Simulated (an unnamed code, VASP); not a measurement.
**Cross-check of SmS between VASP and the unnamed code**

One calculation is typed for both programs; each brings its own data sets and cutoff. How far apart do they land?

Calculated with the unnamed code; plane waves, with VASP 6.6.1 beside it; zone-centre phonons at PBEsol with D3(BJ), DFT+U.

In doubt: a part-filled 4f shell, where there is one, can sit in one of many states, so energies may not be the lowest and differences between runs may mislead; derivatives with an open 4f shell can jump between states, which bears on forces and vibrations.

**1. Starting point**

Symmetry: Fm-3m, No. 225, cubic system. The conventional cell has a = 5.786 Å, b = 5.786 Å, c = 5.786 Å, α = 90.00°, β = 90.00°, γ = 90.00°. Sm has 6 S at 2.89 Å nearest. Nearest to S lie 6 Sm at 2.89 Å. Farther neighbours and most contacts between anions are not listed.

Coordinates:

```xyz
2
Lattice="0.0000 2.8928 2.8928 2.8928 0.0000 2.8928 2.8928 2.8928 0.0000" Properties=species:S:1:pos:R:3 pbc="T T T"
Sm    2.8928    2.8928    2.8928
S     0.0000    0.0000    0.0000
```

**2. VASP: zone-centre phonons, PBEsol with D3(BJ), DFT+U**

Second derivatives magnify differences that forces hide, and they need a tight electronic threshold.

Lines of VASP's logs that name or quote its potential files are left out.

The input, INCAR:

```
SYSTEM = SmS
PREC = Accurate
ENCUT = 450
EDIFF = 1E-08
NELM = 150
ISMEAR = 1
SIGMA = 0.15
LREAL = .FALSE.
ALGO = Normal
GGA = PS
IVDW = 12
NBANDS = 18
ISPIN = 2
MAGMOM = 5 0
LDAU = .TRUE.
LDAUTYPE = 2
LDAUL = 3 -1
LDAUU = 6 0
LDAUJ = 0 0
LDAUPRINT = 1
LASPH = .TRUE.
LMAXMIX = 6
AMIX = 0.2
BMIX = 1E-04
AMIX_MAG = 0.8
BMIX_MAG = 1E-04
LORBIT = 11
LWAVE = .FALSE.
LCHARG = .FALSE.
KPAR = 4
IBRION = 6
NFREE = 2
POTIM = 0.015
NSW = 1
ISIF = 2
```

The input, POSCAR:

```
SmS
1.0
    0.0000000000      2.8928467672      2.8928467672
    2.8928467672      0.0000000000      2.8928467672
    2.8928467672      2.8928467672      0.0000000000
Sm S
1 1
Direct
    0.5000000000      0.5000000000      0.5000000000
    0.0000000000      0.0000000000      0.0000000000
```

The input, KPOINTS:

```
Automatic mesh
0
Gamma
14 14 14
0 0 0
```

PAW data sets: Sm and S (PBE family, release 64).

Launch:

```console
mpirun -np 4 vasp_std
```

Numbers of over 12 decimals in the logs are rounded to 6 here.

The log of the run:

```text
[banner, memory and clock lines left out]
running    4 mpi-ranks, on    1 nodes
 distrk:  each k-point on    1 cores,    4 groups
 distr:  one band on    1 cores,    1 groups

 POSCAR found type information on POSCAR SmS
 POSCAR found :  2 types and       2 ions
|                                                                             |
|               ----> ADVICE to this user running VASP <----                  |
|                                                                             |
|     You enforced a specific xc type in the INCAR file but a different       |
|     [... a line on the potential file left out ...]
|     I HOPE YOU KNOW WHAT YOU ARE DOING!                                     |
|                                                                             |

 LDA part: xc-table for (Slater+PW92), standard interpolation
 POSCAR, INCAR and KPOINTS ok, starting setup
 FFT: planning ... GRIDC
 FFT: planning ... GRID_SOFT
 FFT: planning ... GRID
 WAVECAR not read
 entering main loop
       N       E                     dE             d eps       ncg     rms          rms(c)
DAV:   1     0.136797265441E+03    0.13680E+03   -0.73976E+03  9184   0.402E+03
DAV:   2     0.116799966209E+02   -0.12512E+03   -0.11401E+03  9528   0.329E+02
DAV:   3    -0.788232330928E+01   -0.19562E+02   -0.19135E+02 12268   0.136E+02
DAV:   4    -0.979305108388E+01   -0.19107E+01   -0.18534E+01 14498   0.319E+01
DAV:   5    -0.993801966508E+01   -0.14497E+00   -0.14341E+00 12842   0.794E+00    0.322E+01
DAV:   6    -0.152965948934E+02   -0.53586E+01   -0.80741E+00 13502   0.433E+01    0.229E+01
DAV:   7    -0.161160618887E+02   -0.81947E+00   -0.30091E+00 11474   0.296E+01    0.154E+01
DAV:   8    -0.168273043474E+02   -0.71124E+00   -0.57915E-01 13426   0.177E+01    0.107E+01
DAV:   9    -0.171039536936E+02   -0.27665E+00   -0.33034E-01 13464   0.116E+01    0.879E+00
DAV:  10    -0.171619857277E+02   -0.58032E-01   -0.52588E-02 13518   0.503E+00    0.572E+00
DAV:  11    -0.172559727152E+02   -0.93987E-01   -0.26617E-02 13790   0.306E+00    0.432E+00
DAV:  12    -0.172654177091E+02   -0.94450E-02   -0.69430E-02 11786   0.562E+00    0.600E-01
DAV:  13    -0.172664998027E+02   -0.10821E-02   -0.72783E-03 14702   0.138E+00    0.874E-01
DAV:  14    -0.172669506722E+02   -0.45087E-03   -0.71719E-04 12658   0.416E-01    0.485E-01
DAV:  15    -0.172674990202E+02   -0.54835E-03   -0.37031E-04 14436   0.421E-01    0.192E-01
DAV:  16    -0.172675743130E+02   -0.75293E-04   -0.78403E-05 14080   0.119E-01    0.233E-01
DAV:  17    -0.172675798069E+02   -0.54939E-05   -0.17830E-05 14308   0.572E-02    0.230E-01
DAV:  18    -0.172675881978E+02   -0.83909E-05   -0.17009E-05 13142   0.764E-02    0.639E-02
DAV:  19    -0.172675922008E+02   -0.40031E-05   -0.76028E-06 13558   0.368E-02    0.437E-02
DAV:  20    -0.172675921530E+02    0.47839E-07   -0.10633E-06 13562   0.804E-03    0.376E-02
DAV:  21    -0.172675921618E+02   -0.88316E-08   -0.83710E-08 11720   0.193E-03
   1 F= -.18041258E+02 E0= -.18041741E+02  d E =0.145062E-02  mag=     5.9977
[...]
2 F= -.18040800E+02 E0= -.18041284E+02  d E =0.145202E-02  mag=     5.9976
[...]
3 F= -.18040800E+02 E0= -.18041284E+02  d E =0.145203E-02  mag=     5.9976
[...]
4 F= -.18040803E+02 E0= -.18041287E+02  d E =0.145202E-02  mag=     5.9976
 Finite differences progress:
  Degree of freedom:   2/  2
  Displacement:        1/  2
  Total:               3/  4
 bond charge predicted
       N       E                     dE             d eps       ncg     rms          rms(c)
DAV:   1    -0.172618686684E+02    0.52685E-02   -0.62175E-01 17682   0.305E+00    0.275E-01
DAV:   2    -0.172673689784E+02   -0.55003E-02   -0.56953E-02 32070   0.226E+00    0.149E-01
DAV:   3    -0.172672909231E+02    0.78055E-04   -0.10532E-03 25618   0.169E-01    0.108E-01
DAV:   4    -0.172671264612E+02    0.16446E-03   -0.85341E-04 27576   0.181E-01    0.551E-02
DAV:   5    -0.172671381619E+02   -0.11701E-04   -0.15128E-04 26176   0.732E-02    0.396E-02
DAV:   6    -0.172671414958E+02   -0.33339E-05   -0.28959E-05 31494   0.384E-02    0.265E-02
DAV:   7    -0.172671366315E+02    0.48643E-05   -0.20036E-05 28066   0.305E-02    0.906E-03
DAV:   8    -0.172671371724E+02   -0.54091E-06   -0.46303E-06 26282   0.140E-02    0.655E-03
DAV:   9    -0.172671371681E+02    0.43233E-08   -0.96098E-07 31738   0.640E-03    0.435E-03
DAV:  10    -0.172671371952E+02   -0.27118E-07   -0.25733E-07 27120   0.326E-03    0.372E-03
DAV:  11    -0.172671372021E+02   -0.68089E-08   -0.57305E-08 27072   0.180E-03
   5 F= -.18040803E+02 E0= -.18041287E+02  d E =0.145200E-02  mag=     5.9976
 Finite differences progress:
  Degree of freedom:   2/  2
  Displacement:        2/  2
  Total:               4/  4
```

Hardware: 4 MPI ranks of Intel Xeon Platinum 8488C (Sapphire Rapids), shared host.

From OUTCAR (step 2):

```text
ion  position               nearest neighbor table
   1  0.500  0.500  0.500-   2 2.89   2 2.89   2 2.89   2 2.89   2 2.89   2 2.89
   2  0.000  0.000  0.000-   1 2.89   1 2.89   1 2.89   1 2.89   1 2.89   1 2.89

  LATTYP: Found a face centered cubic cell.
 ALAT       =     5.7856935344

 Subroutine GETGRP returns: Found 48 space group operations
 (whereof 48 operations were pure point group operations)

The static configuration has the point symmetry O_h .

 Found    104 irreducible k-points:

   k-points           NKPTS =    104   k-points in BZ     NKDIM =    104   number of bands    NBANDS=     18

   dimension x,y,z NGX =    28 NGY =   28 NGZ =   28
   dimension x,y,z NGXF=    56 NGYF=   56 NGZF=   56

   ENCUT  =  450.0 eV  33.07 Ry    5.75 a.u.   7.08  7.08  7.08*2*pi/ulx,y,z

   NELECT =      22.0000    total number of electrons

 k-points in reciprocal lattice and weights: Automatic mesh
   0.00000000  0.00000000  0.00000000       0.000
   0.07142857  0.00000000  0.00000000       0.003
   0.14285714  0.00000000  0.00000000       0.003
   0.21428571  0.00000000  0.00000000       0.003
   0.28571429  0.00000000  0.00000000       0.003
   0.35714286  0.00000000  0.00000000       0.003
   0.42857143  0.00000000  0.00000000       0.003
   0.50000000  0.00000000  0.00000000       0.001
   0.07142857  0.07142857  0.00000000       0.002
[...]
0.50000000  0.35714286  0.07142857       0.017
[...]
E-fermi :   4.2805

 spin component 1
 k-point     1 :       0.0000    0.0000    0.0000
  band No.  band energies     occupation
    ...
      7       1.8028      1.00000
      8       1.8028      1.00000
      9       3.4446      1.00000
     10       3.4447      1.00000
     11       3.4447      1.00000
     12       4.4558     -0.03494
     13       4.4558     -0.03494
     14       4.4559     -0.03495
     15       5.8434     -0.00000
     16       5.8445     -0.00000
    ...

 k-point     2 :       0.0714    0.0000    0.0000
  band No.  band energies     occupation
    ...
      7       1.7403      1.00000
      8       1.7406      1.00000
      9       3.4337      1.00000
     10       3.4337      1.00000
     11       3.4451      1.00000
     12       4.3173      0.29898
     13       4.3570      0.12420
     14       4.3580      0.12085
     15       5.8940     -0.00000
     16       5.9614     -0.00000
    ...

 k-point     3 :       0.1429    0.0000    0.0000
  band No.  band energies     occupation
    ...
     10       3.4053      1.00000
     11       3.4459      1.00000
     12       4.0989      1.03543
     13       4.1693      0.97331
     14       4.1698      0.97226
     15       5.9760     -0.00000
     16       6.2693     -0.00000
     17       6.2694     -0.00000
     18       7.2592     -0.00000

 k-point     4 :       0.2143    0.0000    0.0000
  band No.  band energies     occupation
    ...
     10       3.3703      1.00000
     11       3.4471      1.00000
     12       3.9335      1.00256
     13       4.0088      1.01402
     14       4.0090      1.01407
     15       6.1398     -0.00000
     16       6.7301     -0.00000
     17       6.7301     -0.00000
     18       8.1260      0.00000

 k-point     5 :       0.2857    0.0000    0.0000
  band No.  band energies     occupation
    ...
     10       3.3377      1.00000
     11       3.4484      1.00000
     12       3.8259      1.00008
     13       3.9001      1.00099
     14       3.9002      1.00099
     15       6.4296     -0.00000
     16       7.3179      0.00000
     17       7.3180      0.00000
     18       8.9000      0.00000

 k-point     6 :       0.3571    0.0000    0.0000
  band No.  band energies     occupation
    ...
     10       3.3127      1.00000
     11       3.4496      1.00000
     12       3.7630      1.00001
     13       3.8341      1.00011
     14       3.8342      1.00011
     15       6.8602     -0.00000
     16       7.9859      0.00000
     17       7.9860      0.00000
     18       9.1838      0.00000

 Edisp (eV)   -0.77367

  Total       0.00612    -0.00040    -0.00040    -0.00000    -0.00000    -0.00000
  in kB       0.20250    -0.01324    -0.01324    -0.00000    -0.00000    -0.00000
  external pressure =        0.06 kB  Pullay stress =        0.00 kB

  energy-cutoff  :      450.00
  volume of cell :       48.42
      direct lattice vectors                 reciprocal lattice vectors
     0.000000000  2.892846767  2.892846767    -0.172840126  0.172840126  0.172840126
     2.892846767  0.000000000  2.892846767     0.172840126 -0.172840126  0.172840126
     2.892846767  2.892846767  0.000000000     0.172840126  0.172840126 -0.172840126

 POSITION                                       TOTAL-FORCE (eV/Angst)
 -----------------------------------------------------------------------------------
      2.89285      2.89285      2.89285        -0.060573      0.000000      0.000000
     -0.01500      0.00000      0.00000         0.060573      0.000000      0.000000
 -----------------------------------------------------------------------------------
    total drift:                               -0.000168     -0.000000     -0.000000

  FREE ENERGIE OF THE ION-ELECTRON SYSTEM (eV)
  ---------------------------------------------------
  free  energy   TOTEN  =       -18.0408032441 eV

  energy  without entropy=      -18.0422552444  energy(sigma->0) =      -18.04128724

 Eigenvectors and eigenvalues of the dynamical matrix
 ----------------------------------------------------

   1 f  =    6.113003 THz    38.409129 2PiTHz  203.907821 cm-1    25.281336 meV
             X         Y         Z           dx          dy          dz
      2.892847  2.892847  2.892847    -0.419578   -0.000000    0.000000
      0.000000  0.000000  0.000000     0.907719   -0.000000    0.000000

   2 f  =    6.113003 THz    38.409129 2PiTHz  203.907821 cm-1    25.281336 meV
             X         Y         Z           dx          dy          dz
      2.892847  2.892847  2.892847     0.000000   -0.419578   -0.000000
      0.000000  0.000000  0.000000     0.000000    0.907719   -0.000000

   3 f  =    6.113003 THz    38.409129 2PiTHz  203.907821 cm-1    25.281336 meV
             X         Y         Z           dx          dy          dz
      2.892847  2.892847  2.892847     0.000000    0.000000   -0.419578
      0.000000  0.000000  0.000000     0.000000    0.000000    0.907719

   4 f/i=    0.002169 THz     0.013628 2PiTHz    0.072348 cm-1     0.008970 meV
             X         Y         Z           dx          dy          dz
      2.892847  2.892847  2.892847     0.000000    0.301460    0.856199
      0.000000  0.000000  0.000000     0.000000    0.139345    0.395763

   5 f/i=    0.002169 THz     0.013628 2PiTHz    0.072348 cm-1     0.008970 meV
             X         Y         Z           dx          dy          dz
      2.892847  2.892847  2.892847     0.641854   -0.605424    0.213164
      0.000000  0.000000  0.000000     0.296686   -0.279847    0.098532

   6 f/i=    0.002169 THz     0.013628 2PiTHz    0.072348 cm-1     0.008970 meV
             X         Y         Z           dx          dy          dz
      2.892847  2.892847  2.892847     0.641855    0.605424   -0.213164
      0.000000  0.000000  0.000000     0.296686    0.279847   -0.098532

 ELASTIC MODULI CONTR FROM IONIC RELAXATION (kBar)
 Direction    XX          YY          ZZ          XY          YZ          ZX
 --------------------------------------------------------------------------------
 XX           0.0000      0.0000      0.0000      0.0000      0.0000      0.0000
 YY           0.0000      0.0000      0.0000      0.0000      0.0000      0.0000
 ZZ           0.0000      0.0000      0.0000      0.0000      0.0000      0.0000
 XY           0.0000      0.0000      0.0000      0.0000      0.0000      0.0000
 YZ           0.0000      0.0000      0.0000      0.0000      0.0000      0.0000
 ZX           0.0000      0.0000      0.0000      0.0000      0.0000      0.0000
 --------------------------------------------------------------------------------

 total charge
# of ion       s       p       d       f       tot
--------------------------------------------------
    1        2.023   5.680   0.322   5.744  13.769
    2        1.315   2.443   0.000   0.000   3.758
--------------------------------------------------
tot          3.338   8.124   0.322   5.744  17.527

 magnetization (x)
# of ion       s       p       d       f       tot
--------------------------------------------------
    1       -0.017  -0.087   0.071   5.718   5.686
    2       -0.008  -0.070   0.000   0.000  -0.078
--------------------------------------------------
tot         -0.025  -0.157   0.071   5.718   5.608

[... 6 further parts left out ...]
```

CONTCAR:

```
SmS
   1.00000000000000
     0.0000000000000000    2.8928467672000000    2.8928467672000000
     2.8928467672000000    0.0000000000000000    2.8928467672000000
     2.8928467672000000    2.8928467672000000    0.0000000000000000
  Sm              S
     1     1
Direct
     0.5000000000000000    0.5000000000000000    0.5000000000000000
     0.0025926018913402   -0.0025926018913402   -0.0025926018913402
```

[end of part 1 of 2]

[Lines on the potential files, build, host, timing and source positions are cut from VASP's logs without a mark.]

[Logs are printed without paths, hosts, clocks, repeated set-up lines and the standing remarks that a program may print on its own settings, such as how far it seeks lower states.]

[Hosts, paths, dates, database ids (printed as entryN), source tags and the programs' standing remarks are cut or masked in the printed files.]
